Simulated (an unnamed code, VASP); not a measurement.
# AlP in two plane-wave programs, part 2 of 2

One calculation is typed for both programs; each brings its own data sets. How far apart do they land? The cell is taken from a series of runs on this material, whose earlier steps may have relaxed, scaled, displaced or heated it; both programs get it as it stands.

VASP 6.6.1 and the unnamed code.

So far: Set-up; VASP: zone-centre phonons, LDA, pair 1.

### Step 3. The unnamed code: zone-centre phonons, LDA, pair 1

Level of this step: the unnamed code beside VASP: Kohn-Sham DFT, plane waves, LDA (unnamed code).

The unnamed code runs on its PAW soft_1 files.

The same cell, functional (in two slightly different forms) and mesh now go to the unnamed code, which takes its cutoff from its data sets.

The input, input.yaml:

```yaml
crystal:
  lattice:
    - [0.0574549821, 2.7200650133, 2.7200650133]
    - [2.7200650133, 0.0574549821, 2.7200650133]
    - [2.7200650133, 2.7200650133, 0.0574549821]
  atoms:
    - { symbol: Al, position: [-0.0016826732, -0.0016826732, -0.0016826732] }
    - { symbol: P, position: [0.7516826732, 0.7516826732, 0.7516826732] }
kpoints:
  mp_grid: { grid: [12, 12, 12] }
hamiltonian:
  xc: lda
  pseudopotentials: { kind: paw, paw: { folder: soft_1 }, xc_functional: pbe }
scf:
  occupations: { method: fixed }
output:
  eigenvalues: true
phonons:
  method: dfpt
  dielectric: true
  rigid_motions: translations
```

Launch:

```console
$ dft run input.yaml --threads 4 --pin off --max-ram 10240MiB --backend cpu --events-out ev --progress --plain --runs-dir out
```

Numbers of over 12 decimals in the logs are rounded to 6 here.

Log:

```text
Engine: dft, x86_64-unknown-linux-gnu
Pseudopotentials: kind: paw
Pseudopotential: Al, paw, valence charge 3, recommended cutoff 420 eV (normal), soft_1/Al.paw
Pseudopotential: P, paw, valence charge 5, recommended cutoff 420 eV (normal), soft_1/P.paw
Functional definition: SPW92
  exchange = slater_x
  correlation = pw_c
Crystal: 2 atoms, lattice volume = 38.975 Å³
Basis set: ecut = 420 eV, 749 PW (Γ), exchange–correlation on 54×54×54 points (8 copies of the dense FFT grid, shifted against one another)
Bands: 8, of which v1, the nominal top of the filled ones, is band 4 counted from 1 (3 counted from 0)
Symmetry: 6 space group operations
k-points: 476 of 1728 (irreducible under 2 space group operations, time reversal used)
Non-local potential: Al, projectors of the file, l = 0: 2, l = 1: 2, l = 2: 1
Non-local potential: P, projectors of the file, l = 0: 2, l = 1: 2, l = 2: 1
PAW form: soft (Blöchl's): semilocal exchange-correlation on the pseudo side does not see the compensation charge
PAW frozen core: Al, regenerated for the run's functional, and the local potential with it (the file was generated under x = pbe(κ = 0.804, μ = 0.219515), c = pbe(β = 0.066725))
PAW frozen core: P, regenerated for the run's functional, and the local potential with it (the file was generated under x = pbe(κ = 0.804, μ = 0.219515), c = pbe(β = 0.066725))
PAW one-centre angular grid: Al, 110 points (default); XC on 64 Gauss nodes
PAW one-centre angular grid: P, 110 points (default); XC on 64 Gauss nodes
Initial density: superposition of atomic densities (chi_scale 0.1, normalization cell, long waves kept (reshape's long-wave potential 0.00 eV rms))
Initial wavefunctions: pseudopotential atomic-orbital guess
Functional: x = slater, c = lda
SCF iter   1: F=—  HF=-1240.428810 eV  |F-HF|=—  |Δ(HF+E_count)|=         —  Δρ=4.69e-2  dr2=1.11e0  ethr=3.10e-3  ⟨swp⟩=5.3  Hψ=28210  notcnv=0  defer=935
preconditioner: auto → none  [insulator: Δε(μ)=1.993 eV  Ē_g=10.383 eV  n_scr=8 (ndim 8)  ℏωp=16.8 eV  f_vac=0.000  ε∞_Penn≈3.6]
SCF iter   2: F=—  HF=-1240.054959 eV  |F-HF|=—  |Δ(HF+E_count)|=   3.74e-1  Δρ=1.83e-2  dr2=9.11e-2  ethr=3.10e-3  ⟨swp⟩=3.4  Hψ=11084  notcnv=0  defer=908
SCF iter   3: F=—  HF=-1240.024787 eV  |F-HF|=—  |Δ(HF+E_count)|=   3.02e-2  Δρ=5.89e-3  dr2=1.04e-2  ethr=1.14e-3  ⟨swp⟩=2.0  Hψ=4631  notcnv=0  defer=943
SCF iter   4: F=—  HF=-1240.021414 eV  |F-HF|=—  |Δ(HF+E_count)|=   3.37e-3  Δρ=5.55e-4  dr2=1.16e-4  ethr=1.30e-4  ⟨swp⟩=3.0  Hψ=5969  notcnv=0  defer=934
SCF iter   5: F=—  HF=-1240.021378 eV  |F-HF|=—  |Δ(HF+E_count)|=   3.58e-5  Δρ=6.34e-5  dr2=2.13e-6  ethr=1.45e-6  ⟨swp⟩=2.7  Hψ=6530  notcnv=0  defer=922
SCF iter   6: F=—  HF=-1240.021378 eV  |F-HF|=—  |Δ(HF+E_count)|=   8.52e-7  Δρ=1.86e-5  dr2=6.49e-8  ethr=2.67e-8  ⟨swp⟩=2.7  Hψ=5939  notcnv=0  defer=640
SCF iter   7: F=—  HF=-1240.021377 eV  |F-HF|=—  |Δ(HF+E_count)|=   4.17e-8  Δρ=4.39e-6  dr2=5.09e-9  ethr=8.11e-10  ⟨swp⟩=2.5  Hψ=5748  notcnv=0  defer=558
SCF iter   8: F=-1240.021377 eV  HF=-1240.021377 eV  |F-HF|=5.23e-12  |Δ(HF+E_count)|=   1.40e-9  Δρ=1.94e-7  dr2=1.17e-11  ethr=1.25e-12  ⟨swp⟩=9.2  Hψ=34559  notcnv=0
SCF 1 converged in 8 iterations: F = -1240.021377 eV  dr2 = 1.17e-11
  greatest PAW one-centre occupation: 0.771 electrons in one spin orbital (limit 2), on the P atom at site 1 (counted from 0), in its partial waves of l = 0
NSCF: frozen V_eff on 5 k-points
DFPT response loops at Γ: preconditioner auto → none (the input reference at scf.mixing.eps_inf says where Resta's filter doesn't serve); β = 0.50; Broyden in place of MSR1
── the response to a field inside a basis, on 12×12×12 k-points: an SCF that follows is theirs, and a resumed run solves both again ──
Bands: 5, of which v1, the nominal top of the filled ones, is band 4 counted from 1 (3 counted from 0)
k-points: 182 of 1728 (time reversal used)
Initial density: handed on by an earlier stage of this run
Initial wavefunctions: pseudopotential atomic-orbital guess (no wavefunctions were taken with the density)
Eigensolver: Dense (182 Hₖ)
SCF iter   1: F=—  HF=-1240.021022 eV  |F-HF|=—  |Δ(HF+E_count)|=         —  Δρ=4.61e-5  dr2=1.18e-7  ethr=1.00e-1
preconditioner: auto → none  [insulator: Δε(μ)=1.344 eV  Ē_g=7.856 eV  n_scr=8 (ndim 8)  ℏωp=16.8 eV  f_vac=0.000  ε∞_Penn≈5.6]
SCF iter   2: F=-1240.021022 eV  HF=-1240.021022 eV  |F-HF|=5.04e-8  |Δ(HF+E_count)|=   1.48e-7  Δρ=2.33e-5  dr2=3.00e-8  ethr=1.47e-9
SCF 1 converged in 2 iterations: F = -1240.021022 eV  dr2 = 3.00e-8
DFPT response loops at Γ: mixed as the last ones told, above
SCF converged after 8 iterations
Free energy (F): -1240.021377 eV
Harris-Foulkes:  -1240.021377 eV  (|F-HF|=5.23e-12)
Internal energy: -1240.021377 eV  (E = F + TS)
E sigma→0 (E₀):  -1240.021377 eV
Fermi energy:    5.380705 eV
--- Per-component energies (eV) ---
  E_band       = 5.719991
  E_kinetic    = 93.513146
  E_local      = -76.752735  (includes V_loc(G=0)·N_el)
  E_nonlocal   = 44.908997
  E_hartree    = 24.099726
  E_xc         = -110.459585
  E_vxc        = -91.830574  (∫ρ·V_xc dr)
  E_paw        = -974.767753  (= ΣΔE_a)
  E_vpaw       = -12.318308  (= ΣTr[D̂ρ^β])
  E_aug_tail   = -0.000004  (compensation charges beyond the density's cutoff)
  E_ewald      = -240.736238
  E_core_change = 0.173068  (= ΣΔE_core)
  E_smearing   = -0.000000  (= −TS)
  E_closure    = -0.000000  (closes the sum)
  Σ components = -1240.021377   (vs F -1240.021377, Δ=0.00e0)
--- Band table (eV; the first three rows and the last of 476) ---
  k-point 0: bands = ["-6.4810", "5.0773", "5.3807", "5.3807", "8.6217", "9.6722", "9.9521", "9.9521"]
  k-point 1: bands = ["-6.3982", "4.6832", "5.0565", "5.2996", "8.8712", "9.8614", "10.0981", "10.1396"]
  k-point 2: bands = ["-6.1554", "3.4147", "4.8666", "5.1025", "8.8362", "10.0812", "10.3912", "11.1762"]
  k-point 475: bands = ["-4.7927", "-0.5830", "4.6550", "4.6550", "8.3819", "10.1955", "10.1955", "13.6315"]
--- Phonons (Γ-DFPT): 2 representative perturbations + reference, on 476 of 1728 k-points (Σ response iterations 6) ---
  k mesh reduced under 2 symmetry operations, with k and −k counted as one. Each operation leaves every solved perturbation unchanged. A smaller set is not considered because the run solves the response to a homogeneous field
  ASR residual: 1.161e-4 → 0.000e0 eV/Å²; symmetrization residual: 4.080e-7 eV/Å²
  ASR residual per site (eV/Å²): 3.20e-5 1.16e-4
  Γ frequencies (cm⁻¹): 0.00 0.00 0.00 452.18 456.41 456.41
  ε∞ (high-frequency dielectric tensor):
        8.326587     0.058579     0.058579
        0.058579     8.326587     0.058579
        0.058579     0.058579     8.326587
  ε⁰ (static dielectric tensor: ions relaxed, cell fixed):
       10.379970     0.124299     0.124299
        0.124299    10.379970     0.124299
        0.124299     0.124299    10.379970
  ε⁰ − ε∞ (ionic part):
        2.053384     0.065720     0.065720
        0.065720     2.053384     0.065720
        0.065720     0.065720     2.053384
  softest optical mode at Γ: 452.18 cm⁻¹; the repairs (sum rule, projections) moved no ω² at Γ by more than (1.14 cm⁻¹)²
  Born effective charges Z* (e; rows j = field, columns β = displacement):
    site 0:
         2.20273    0.02805    0.02805
         0.02805    2.20273    0.02805
         0.02805    0.02805    2.20273
    site 1:
        -2.20273   -0.02805   -0.02805
        -0.02805   -2.20273   -0.02805
        -0.02805   -0.02805   -2.20273
  Z* charge neutrality: 1.244e-3 e pre-enforcement
  solved inside a basis spanned on kpoints, on 12×12×12 k-points, its susceptibility summed on 16×16×16: ε∞ is read to err by 2.6e-2, Z* by 1.0e-2 e (field_mesh: kpoints solves on kpoints); Z* is corrected for what the basis lacks
  optical modes at Γ without the LO–TO term, one row a degenerate level:
      ω (cm⁻¹)  modes    IR ((D/Å)²/amu)
        452.18      1             8.1633
        456.41      2            15.1327
  optical modes at Γ + LO–TO along q̂ = [1.0000, 0.0000, 0.0000]:
      ω (cm⁻¹)  modes    IR ((D/Å)²/amu)
        453.60      1             7.9739
        456.41      1             7.5663
        508.00      1             7.7558
  optical modes at Γ + LO–TO along q̂ = [0.0000, 1.0000, 0.0000]:
      ω (cm⁻¹)  modes    IR ((D/Å)²/amu)
        453.60      1             7.9739
        456.41      1             7.5663
        508.00      1             7.7558
  optical modes at Γ + LO–TO along q̂ = [0.0000, 0.0000, 1.0000]:
      ω (cm⁻¹)  modes    IR ((D/Å)²/amu)
        453.60      1             7.9739
        456.41      1             7.5663
        508.00      1             7.7558
```

Elapsed: 16 s, on 4 threads of Intel Xeon Platinum 8488C (Sapphire Rapids), shared host; peak memory 0.79 GiB.

### Step 4. Side by side

Known differences besides the potentials themselves: the two LDA forms differ slightly; fixed occupations in the unnamed code, narrow Gaussian smearing in VASP; VASP's response is taken on the typed mesh, the unnamed code refines its own for the field response alone; the cutoff is 420 eV in the unnamed code and 500 eV in VASP; VASP's log shows a relativistic correction to its local exchange, the unnamed code's none. Total energies have different zeros and are not compared.

Both answers:

| quantity | unnamed code | VASP | difference |
| --- | --- | --- | --- |
| ε∞ xx | 8.33 | 8.35 | -0.30 % |
| ε∞ yy | 8.33 | 8.35 | -0.30 % |
| ε∞ zz | 8.33 | 8.35 | -0.30 % |
| Born charge of Al1 (mean of the diagonal) (e) | 2.20 | 2.20 | 0.00 |
| Born charge of P2 (mean of the diagonal) (e) | -2.20 | -2.20 | 0.00 |
| optical mode 1 (cm⁻¹) | 452.2 | 452.7 | -0.11 % |
| optical mode 2 to 3 (cm⁻¹) | 456.4 | 457.1 | -0.14 % |

Modes are paired by rising frequency, not by their patterns, so a pair may set unlike modes beside each other; they are those without the splitting of longitudinal modes.

### Step 5. The unnamed code: zone-centre phonons, LDA, pair 2

Second derivatives magnify differences that forces hide, and they need a tight electronic threshold. The cell compared in this pair holds 39.54 Å³, against 38.98 Å³ for the pair before.

The cell is taken from a series of runs on this material, whose earlier steps may have relaxed, scaled, displaced or heated it; both programs get it as it stands.

input.yaml, the sections that differ from step 3:

```yaml
crystal:
  lattice:
    - [0.0285443843, 2.7183239056, 2.7183239056]
    - [2.7183239056, 0.0285443843, 2.7183239056]
    - [2.7183239056, 2.7183239056, 0.0285443843]
  atoms:
    - { symbol: Al, position: [-0.000824221, -0.000824221, -0.000824221] }
    - { symbol: P, position: [0.750824221, 0.750824221, 0.750824221] }
# kpoints, hamiltonian, scf, output, phonons: as in step 3
```

Log:

```text
[...]
Crystal: 2 atoms, lattice volume = 39.540 Å³
Basis set: ecut = 420 eV, 761 PW (Γ), exchange–correlation on 54×54×54 points (8 copies of the dense FFT grid, shifted against one another)
Bands: 8, of which v1, the nominal top of the filled ones, is band 4 counted from 1 (3 counted from 0)
Symmetry: 6 space group operations
k-points: 476 of 1728 (irreducible under 2 space group operations, time reversal used)
[...]
optical modes at Γ + LO–TO along q̂ = [1.0000, 0.0000, 0.0000]:
      ω (cm⁻¹)  modes    IR ((D/Å)²/amu)
[...]
optical modes at Γ + LO–TO along q̂ = [0.0000, 1.0000, 0.0000]:
      ω (cm⁻¹)  modes    IR ((D/Å)²/amu)
[...]
501.06      1             7.8072
  optical modes at Γ + LO–TO along q̂ = [0.0000, 0.0000, 1.0000]:
      ω (cm⁻¹)  modes    IR ((D/Å)²/amu)
        446.73      1             7.9123
        448.61      1             7.7140
        501.06      1             7.8072
[key lines of the parts left out:]
SCF converged after 8 iterations
Free energy (F): -1240.036360 eV
Fermi energy:    5.180992 eV
```

Run time: 16 s. Hardware: 4 threads of Intel Xeon Platinum 8488C (Sapphire Rapids), shared host; peak memory 0.79 GiB.

### Step 6. VASP: zone-centre phonons, LDA, pair 2

The same cell, functional (in two slightly different forms) and mesh now go to VASP, with its own data sets.

The input, INCAR:

```
SYSTEM = AlP
PREC = Accurate
ENCUT = 500
EDIFF = 1E-08
NELM = 120
ISMEAR = 0
SIGMA = 0.01
LREAL = .FALSE.
ALGO = Normal
GGA = CA
NBANDS = 10
LORBIT = 11
LWAVE = .FALSE.
LCHARG = .FALSE.
ISIF = 2
IBRION = 8
LEPSILON = .TRUE.
LASPH = .TRUE.
GGA_COMPAT = .FALSE.
EFERMI = MIDGAP
KPAR = 2
```

The input, POSCAR:

```
AlP
1.0
    0.0285443843      2.7183239056      2.7183239056
    2.7183239056      0.0285443843      2.7183239056
    2.7183239056      2.7183239056      0.0285443843
Al P
1 1
Direct
    0.9991757790      0.9991757790      0.9991757790
    0.7508242210      0.7508242210      0.7508242210
```

The input, KPOINTS:

```
Automatic mesh
0
Gamma
12 12 12
0 0 0
```

PAW data sets: Al and P (LDA family, release 64).

Launch:

```console
$ mpirun -np 2 vasp_std
```

Log:

```text
[... set-up lines as in an earlier step ...]
 entering main loop
       N       E                     dE             d eps       ncg     rms          rms(c)
DAV:   1     0.103192034861E+02    0.10319E+02   -0.31345E+03  3812   0.596E+02
DAV:   2    -0.110389910895E+02   -0.21358E+02   -0.20383E+02  4996   0.911E+01
DAV:   3    -0.118471803422E+02   -0.80819E+00   -0.80672E+00  4756   0.180E+01
DAV:   4    -0.118529116635E+02   -0.57313E-02   -0.57306E-02  4664   0.180E+00
[...]
DAV:  11    -0.114082086891E+02   -0.22066E-05   -0.53212E-06  4498   0.132E-02    0.146E-02
DAV:  12    -0.114082084076E+02    0.28148E-06   -0.14329E-06  4162   0.525E-03    0.978E-04
DAV:  13    -0.114082084094E+02   -0.17394E-08   -0.56064E-08  4274   0.144E-03
   1 F= -.11408208E+02 E0= -.11408208E+02  d E =0.000000E+00
 Linear response reoptimize wavefunctions to high precision
DAV:   1    -0.114082084097E+02   -0.32333E-09   -0.26039E-09  3976   0.283E-04
DAV:   2    -0.114082084097E+02   -0.79581E-11   -0.15301E-10  2168   0.874E-05
 Linear response G [H, r] |phi>, progress :
  Direction:   1
[...]
RMM:  10    -0.589330697920E-02    0.22624E-08   -0.65249E-09 16894   0.485E-06    0.137E-06
 first order change of Fermi-energy  -0.79890E+00
 force on displaced ion       1 direction 1 : -10.655   0.046   0.046
 Born effective charge ion    1 direction 1 :   2.204   0.014   0.014
 Linear response progress:
  Degree of freedom:   2/  2
       N       E                     dE             d eps       ncg     rms          rms(c)
RMM:   1    -0.502362119034E-01   -0.50236E-01    0.38871E-02 22448   0.148E+00
RMM:   2    -0.490557014836E-01    0.11805E-02   -0.92371E-04 14725   0.215E-01    0.117E-01
RMM:   3    -0.493294781355E-01   -0.27378E-03   -0.13299E-04 15303   0.596E-02    0.616E-02
RMM:   4    -0.497941035851E-01   -0.46463E-03   -0.93520E-05 15318   0.452E-02    0.144E-02
[...]
RMM:  10    -0.497937307700E-01   -0.15489E-07   -0.18736E-08 17185   0.118E-05    0.952E-06
RMM:  11    -0.497937089048E-01    0.21865E-07   -0.21503E-08 16440   0.999E-06    0.497E-06
RMM:  12    -0.497937151374E-01   -0.62327E-08   -0.45972E-08 15565   0.452E-06    0.922E-07
 first order change of Fermi-energy   0.79929E+00
 force on displaced ion       2 direction 1 : -10.656   0.045   0.045
 Born effective charge ion    2 direction 1 :  -2.206  -0.014  -0.014
 Born effective charges drift removed
 Linear response finished
```

Hardware: 2 MPI ranks of Intel Xeon Platinum 8375C at 2.90GHz (Ice Lake), shared host.

From OUTCAR (step 6):

```text
  Total        0.3397724      0.3397724      0.3397724     -0.1638250     -0.1638250     -0.1638250
  in kB       13.7676532     13.7676532     13.7676532     -6.6382265     -6.6382265     -6.6382265
  external PRESSURE =      13.7676532 kB  Pullay stress =       0.0000000 kB

 POSITION                                       TOTAL-FORCE (eV/Angst)
 -----------------------------------------------------------------------------------
      5.46069      5.46069      5.46069        -0.000530     -0.000530     -0.000530
      4.10340      4.10340      4.10340         0.000530      0.000530      0.000530
 -----------------------------------------------------------------------------------
    total drift:                                0.000002      0.000002      0.000002

 MACROSCOPIC STATIC DIELECTRIC TENSOR (including local field effects in DFT)
 ------------------------------------------------------
           8.344424     0.030063     0.030063
           0.030063     8.344424     0.030063
           0.030063     0.030063     8.344424
 ------------------------------------------------------

 MACROSCOPIC STATIC DIELECTRIC TENSOR IONIC CONTRIBUTION
 ------------------------------------------------------
           2.088482     0.036096     0.036096
           0.036096     2.088482     0.036096
           0.036096     0.036096     2.088482
 ------------------------------------------------------

[... 1 part as in an earlier step ...]

[... 1 further part left out ...]
```

### Step 7. Differences

Both answers:

| quantity | unnamed code | VASP | difference |
| --- | --- | --- | --- |
| ε∞ xx | 8.32 | 8.34 | -0.29 % |
| ε∞ yy | 8.32 | 8.34 | -0.29 % |
| ε∞ zz | 8.32 | 8.34 | -0.29 % |
| Born charge of Al1 (mean of the diagonal) (e) | 2.21 | 2.20 | 0.00 |
| Born charge of P2 (mean of the diagonal) (e) | -2.21 | -2.20 | 0.00 |
| optical mode 1 (cm⁻¹) | 445.8 | 446.3 | -0.12 % |
| optical mode 2 to 3 (cm⁻¹) | 448.6 | 449.2 | -0.14 % |

Modes are paired by rising frequency, not by their patterns, so a pair may set unlike modes beside each other; they are those without the splitting of longitudinal modes.

### Step 8. Summary of results

- r.m.s. difference of the optical zone-centre modes, each program's sorted by frequency (zone-centre phonons, LDA, pair 1): 0.61 cm⁻¹
- r.m.s. difference of the optical zone-centre modes, each program's sorted by frequency (zone-centre phonons, LDA, pair 2): 0.59 cm⁻¹

The r.m.s. difference of the optical zone-centre modes, each program's sorted by frequency is 0.61 cm⁻¹ (zone-centre phonons, LDA, pair 1). How closely two codes agree says nothing of how well the functional describes the real material.

[Lines on the potential files, build, host, timing and source positions are cut from VASP's logs without a mark.]

[Logs are printed without paths, hosts, clocks, repeated set-up lines and the standing remarks that a program may print on its own settings, such as how far it seeks lower states.]

[Hosts, paths, dates, database ids (printed as entryN), source tags and the programs' standing remarks are cut or masked in the printed files.]

[VASP runs that did not converge can be left out without a line of their own.]
